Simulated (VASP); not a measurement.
# ZrBeB (P-6m2) in VASP: single point with PBEsol

Aim: the single point of ZrBeB with PBEsol.

All numbers are computed with VASP 6.6.1; they aren't measurements. Logs are shortened: lines on timing, memory, paths and dates and some standing lists are left out, and cuts for length are marked.

### Step 1. The cell of the first run

It takes space group P-6m2 (No. 187, hexagonal). Conventional cell: a = 3.413 Å, b = 3.413 Å, c = 3.496 Å, α = 90.00°, β = 90.00°, γ = 120.00°. Zr (site symmetry -6m2) has 6 Be at 2.63 Å and 6 B at 2.63 Å and 8 Zr at 3.41 to 3.50 Å within 3.5 Å. Within 2.7 Å of Be (site symmetry -6m2) lie 3 B at 1.97 Å and 6 Zr at 2.63 Å. B (site symmetry -6m2) has 3 Be at 1.97 Å and 6 Zr at 2.63 Å within 2.7 Å.

### Step 2. Single point, PBEsol

Input file INCAR:

```
SYSTEM = ZrBeB
ALGO = Normal ; EDIFF = 1E-6
ENCUT = 520 ; GGA = PS
ISIF = 2 ; ISMEAR = 1
LASPH = .TRUE. ; LCHARG = .FALSE.
LREAL = .FALSE. ; LWAVE = .FALSE.
NBANDS = 16 ; NELM = 80
PREC = Accurate ; SIGMA = 0.1
```

Input file KPOINTS:

```
k-points
0
G
  10 10 9
  0 0 0
```

Input file POSCAR:

```
ZrBeB
1.0
    3.4132671100      0.0000000000      0.0000000000
   -1.7066335600      2.9559760300      0.0000000000
    0.0000000000      0.0000000000      3.4960231300
Zr Be B
1 1 1
Direct
    0.0000000000      0.0000000000      0.0000000000
    0.3333333300      0.6666666700      0.5000000000
    0.6666666700      0.3333333300      0.5000000000
```

Potentials or basis: VASP PAW PBE potentials, release 64 (Zr_sv, Be, B).

Launch:

```sh
> cat potpaw_PBE.64/Zr_sv/POTCAR potpaw_PBE.64/Be/POTCAR potpaw_PBE.64/B/POTCAR > POTCAR
> mpirun -np 1 vasp_std > vasp.out
```

OUTCAR:

```text
SYSTEM = ZrBeB
   EDIFF = 1E-6
   ENCUT = 520
   GGA = PS
   ISIF = 2
   ISMEAR = 1
   LASPH = .TRUE.
   LREAL = .FALSE.
   NELM = 80
   PREC = Accurate

 ion  position               nearest neighbor table
   1  0.000  0.000  0.000-   2 2.63   3 2.63   2 2.63   3 2.63   3 2.63   3 2.63   2 2.63   2 2.63
                             3 2.63   3 2.63   2 2.63   2 2.63
   2  0.333  0.667  0.500-   3 1.97   3 1.97   3 1.97   1 2.63   1 2.63   1 2.63   1 2.63   1 2.63
                             1 2.63
   3  0.667  0.333  0.500-   2 1.97   2 1.97   2 1.97   1 2.63   1 2.63   1 2.63   1 2.63   1 2.63
                             1 2.63

  LATTYP: Found a hexagonal cell.
 ALAT       =     3.4132671100
 C/A-ratio  =     1.0242453981

  Lattice vectors:

 A1 = (   3.4132671100,   0.0000000000,   0.0000000000)
 A2 = (  -1.7066335600,   2.9559760300,   0.0000000000)
 A3 = (   0.0000000000,   0.0000000000,   3.4960231300)

Analysis of symmetry for initial positions (statically):
=====================================================================
 Subroutine PRICEL returns:
 Original cell was already a primitive cell.

 Routine SETGRP: Setting up the symmetry group for a
 hexagonal supercell.

 Subroutine GETGRP returns: Found 12 space group operations
 (whereof 12 operations were pure point group operations)
 out of a pool of 24 trial point group operations.

The static configuration has the point symmetry D_3h.

Analysis of symmetry for dynamics (positions and initial velocities):
=====================================================================
 Subroutine PRICEL returns:
 Original cell was already a primitive cell.

 Routine SETGRP: Setting up the symmetry group for a
 hexagonal supercell.

 Subroutine GETGRP returns: Found 12 space group operations
 (whereof 12 operations were pure point group operations)
 out of a pool of 24 trial point group operations.

The dynamic configuration has the point symmetry D_3h.

 Subroutine INISYM returns: Found 12 space group operations
 (whereof 12 operations are pure point group operations),
 and found     1 'primitive' translations

----------------------------------------------------------------------------------------

                                     Primitive cell

  volume of cell :      35.2733

  direct lattice vectors                    reciprocal lattice vectors
     3.413267110  0.000000000  0.000000000     0.292974434  0.169148869  0.000000000
    -1.706633560  2.955976030  0.000000000     0.000000000  0.338297736  0.000000000
     0.000000000  0.000000000  3.496023130     0.000000000  0.000000000  0.286039297

  length of vectors
     3.413267110  3.413267115  3.496023130     0.338297737  0.338297736  0.286039297

  position of ions in fractional coordinates (direct lattice)
     0.000000000  0.000000000  0.000000000
     0.333333330  0.666666670  0.500000000
     0.666666670  0.333333330  0.500000000

  ion indices of the primitive-cell ions
   primitive index   ion index
                 1           1
                 2           2
                 3           3

----------------------------------------------------------------------------------------

 KPOINTS: k-points

Automatic generation of k-mesh.
 Grid dimensions read from file:
 generate k-points for:   10   10    9

 Generating k-lattice:

  Cartesian coordinates                     Fractional coordinates (reciprocal lattice)
     0.029297443  0.016914887  0.000000000     0.100000000  0.000000000  0.000000000
     0.000000000  0.033829774  0.000000000     0.000000000  0.100000000  0.000000000
     0.000000000  0.000000000  0.031782144     0.000000000  0.000000000  0.111111111

  Length of vectors
     0.033829774  0.033829774  0.031782144

  Shift w.r.t. Gamma in fractional coordinates (k-lattice)
     0.000000000  0.000000000  0.000000000

 Subroutine IBZKPT returns following result:
 ===========================================

 Found     70 irreducible k-points:

 Following reciprocal coordinates:
            Coordinates               Weight
  0.000000  0.000000  0.000000      1.000000
  0.100000 -0.000000  0.000000      6.000000
  0.200000 -0.000000  0.000000      6.000000
  0.300000  0.000000  0.000000      6.000000
  0.400000  0.000000  0.000000      6.000000
  0.500000  0.000000  0.000000      3.000000
[... 16 lines left out ...]
  0.300000  0.100000  0.111111     24.000000
  0.400000  0.100000  0.111111     24.000000
 [... further k-points ...]
   k-points           NKPTS =     70   k-points in BZ     NKDIM =     70   number of bands    NBANDS=     16
   number of dos      NEDOS =    301   number of ions     NIONS =      3
   total plane-waves  NPLWV =  21952
   dimension x,y,z NGX =    28 NGY =   28 NGZ =   28
   dimension x,y,z NGXF=    56 NGYF=   56 NGZF=   56
   ions per type =               1   1   1
   NGX,Y,Z   is equivalent  to a cutoff of  13.64, 13.64, 13.31 a.u.
   NGXF,Y,Z  is equivalent  to a cutoff of  27.28, 27.28, 26.63 a.u.
 SYSTEM =  ZrBeB
   PREC   = accura    normal or accurate (medium, high low for compatibility)
   ISTART =      0    job   : 0-new  1-cont  2-samecut
   ICHARG =      2    charge: 1-file 2-atom 10-const
   ISPIN  =      1    spin polarized calculation?
   LNONCOLLINEAR =      F non collinear calculations
   LSORBIT =      F    spin-orbit coupling
   LASPH  =      T    aspherical Exc in radial PAW
   ENCUT  =  520.0 eV  38.22 Ry    6.18 a.u.   6.35  6.35  6.50*2*pi/ulx,y,z
   NELM   =     80;   NELMIN=  2; NELMDL= -5     # of ELM steps
   EDIFF  = 0.1E-05   stopping-criterion for ELM
   LREAL  =      F    real-space projection
   EDIFFG = 0.1E-04   stopping-criterion for IOM
   NSW    =      0    number of steps for IOM
   IBRION =     -1    ionic relax: 0-MD 1-quasi-New 2-CG
   NFREE  =      0    steps in history (QN), initial steepest desc. (CG)
   ISIF   =      2    stress and relaxation
   ISYM   =      2    0-nonsym 1-usesym 2-fastsym
   POTIM  = 0.5000    time-step for ionic-motion
   TEBEG  =    0.0;   TEEND  =   0.0 temperature during run
   PSTRESS=    0.0 pullay stress
   NELECT =      17.0000    total number of electrons
   NUPDOWN=      -1.0000    fix difference up-down
   EMIN   =  10.00;   EMAX   =-10.00  energy-range for DOS
   EFERMI =   0.00;   METHOD = LEGACY
   ISMEAR =     1;   SIGMA  =   0.10  broadening in eV -4-tet -1-fermi 0-gaus
   EFERMI_NEDOS =   21; number of points for ismear=-14 and -15
   IALGO  =     38    algorithm
   IMIX   =      4    mixing-type and parameters
     AMIX     =   0.40;   BMIX     =  1.00
     AMIX_MAG =   1.60;   BMIX_MAG =  1.00
  volume/ion in A,a.u.               =      11.76        79.35
  Fermi-wavevector in a.u.,A,eV,Ry     =   1.283540  2.425538 22.415247  1.647474
  Thomas-Fermi vector in A             =   2.415787
   LORBIT       =      0    0 simple, 1 ext, 2 COOP (PROOUT), +10 PAW based schemes
   GGA     = PS    functional components
   LHFCALC =     F    Hartree Fock is set to
   AEXX    =    0.0000 exact exchange contribution
   IVDW    =     0    specifies the selected vdW correction
   LEPSILON=     F    determine dielectric tensor
   LRPA    =     F    only Hartree local field effects (RPA)
 non-spin polarized calculation
 Methfessel and Paxton  Order N= 1 SIGMA  =   0.10
  energy-cutoff  :      520.00
  volume of cell :       35.27
 maximum number of plane-waves:       973
 NGX is ok and might be reduce to    28
   NGX = 13   NGY = 13   NGZ = 13

 number of electron      17.0000000 magnetization

 Free energy of the ion-electron system (eV)
  ---------------------------------------------------
  ext. energy  EPLUGINS =         0.00000000
  ---------------------------------------------------
  free energy    TOTEN  =       -21.94629884 eV

  energy without entropy =      -21.94561298  energy(sigma->0) =      -21.94607022

 E-fermi :   7.7199     XC(G=0): -11.6562

 val. band max:        7.7133524263   @ k =   0.1000   0.1000   0.0000
 cond. band min:       7.7734085405   @ k =   0.4000   0.1000   0.1111
 fundamental gap:      0.0600561142
 Fermi energy:         7.7199376820

 k-point     1 :       0.0000    0.0000    0.0000
  band No.  band energies     occupation
      1     -39.9400      2.00000
      2     -17.9901      2.00000
      3     -17.8006      2.00000
      4     -17.8006      2.00000
      5      -1.3532      2.00000
      6       6.8824      2.00000
[... 8 lines left out ...]
     15      15.2818      0.00000
     16      15.2818      0.00000

 k-point     2 :       0.1000   -0.0000    0.0000
  band No.  band energies     occupation
      1     -39.9356      2.00000
      2     -17.9830      2.00000
      3     -17.8473      2.00000
      4     -17.8113      2.00000
      5      -1.1868      2.00000
      6       6.5786      2.00000
[... 8 lines left out ...]
     15      16.0112      0.00000
     16      16.1417      0.00000

 k-point     3 :       0.2000   -0.0000    0.0000
  band No.  band energies     occupation
      1     -39.9240      2.00000
      2     -17.9675      2.00000
      3     -17.9643      2.00000
      4     -17.8392      2.00000
      5      -0.7147      2.00000
      6       5.6759      2.00000
[... 8 lines left out ...]
     15      16.7678      0.00000
     16      17.2438      0.00000

 k-point     4 :       0.3000    0.0000    0.0000
  band No.  band energies     occupation
      1     -39.9096      2.00000
      2     -18.1124      2.00000
      3     -17.9411      2.00000
      4     -17.8734      2.00000
      5      -0.0116      2.00000
      6       4.6344      2.00000
[... 8 lines left out ...]
     15      17.0366      0.00000
     16      18.4923      0.00000
[... 324 lines left out ...]
 k-point    22 :       0.2000    0.1000    0.1111
  band No.  band energies     occupation
      1     -39.9124      2.00000
      2     -18.0474      2.00000
      3     -17.9831      2.00000
      4     -17.8698      2.00000
      5      -0.1428      2.00000
      6       5.1373      2.00000
[... 8 lines left out ...]
     15      16.4520      0.00000
     16      18.2132      0.00000

 k-point    23 :       0.3000    0.1000    0.1111
  band No.  band energies     occupation
      1     -39.8994      2.00000
      2     -18.1675      2.00000
      3     -17.9615      2.00000
      4     -17.9089      2.00000
      5       0.5902      2.00000
      6       4.1407      2.00000
[... 8 lines left out ...]
     15      17.0779      0.00000
     16      18.9592      0.00000

 k-point    24 :       0.4000    0.1000    0.1111
  band No.  band energies     occupation
      1     -39.8913      2.00000
      2     -18.2405      2.00000
      3     -17.9479      2.00000
      4     -17.9330      2.00000
      5       1.2849      2.00000
      6       3.3166      2.00000
[... 8 lines left out ...]
     15      17.8521      0.00000
     16      18.8881      0.00000

 [... further k-points ...]

------------------------ aborting loop because EDIFF is reached ----------------------------------------

  FORCE on cell =-STRESS in cart. coord.  units (eV):
  Direction    XX          YY          ZZ          XY          YZ          ZX
  --------------------------------------------------------------------------------------
  -------------------------------------------------------------------------------------
  Total       -0.7794379     -0.7794379     -0.9295222      0.0000000      0.0000000      0.0000000
  in kB      -35.4035327    -35.4035328    -42.2206456      0.0000001      0.0000000      0.0000000
  external PRESSURE =     -37.6759037 kB  Pullay stress =       0.0000000 kB

 VOLUME and BASIS-vectors are now :
 -----------------------------------------------------------------------------
  energy-cutoff  :      520.00
  volume of cell :       35.27
      direct lattice vectors                 reciprocal lattice vectors
     3.413267110  0.000000000  0.000000000     0.292974434  0.169148869  0.000000000
    -1.706633560  2.955976030  0.000000000     0.000000000  0.338297736  0.000000000
     0.000000000  0.000000000  3.496023130     0.000000000  0.000000000  0.286039297

 POSITION                                       TOTAL-FORCE (eV/Angst)
 -----------------------------------------------------------------------------------
      0.00000      0.00000      0.00000        -0.000000      0.000000      0.000000
     -0.00000      1.97065      1.74801         0.000000      0.000000      0.000000
      1.70663      0.98533      1.74801        -0.000000      0.000000      0.000000
 -----------------------------------------------------------------------------------
    total drift:                               -0.000002      0.000001     -0.000000

  FREE ENERGIE OF THE ION-ELECTRON SYSTEM (eV)
  ---------------------------------------------------
  free  energy   TOTEN  =       -21.9462988378 eV

  energy  without entropy=      -21.9456129766  energy(sigma->0) =      -21.94607022
```

It took 71 s on 1 thread of Intel Xeon 8259CL, shared host; peak memory 0.19 GiB.

What came out:

| Quantity | Value |
| --- | --- |
| Free energy | -21.9463 eV |
| Pressure | -3.8 GPa |
| Band gap on the k mesh | zero (an odd number of electrons rules out a gap without spin polarisation) |

Stress tensor (GPa, compression positive):
```
-3.54  0.00  0.00
 0.00 -3.54  0.00
 0.00  0.00 -4.22
```

Caveat: the cell stands under tension; the PAW data sets were made with another functional, which shifts forces and pressure a little.

The gap in the log of VASP goes by the Fermi energy; the results here count the filled bands.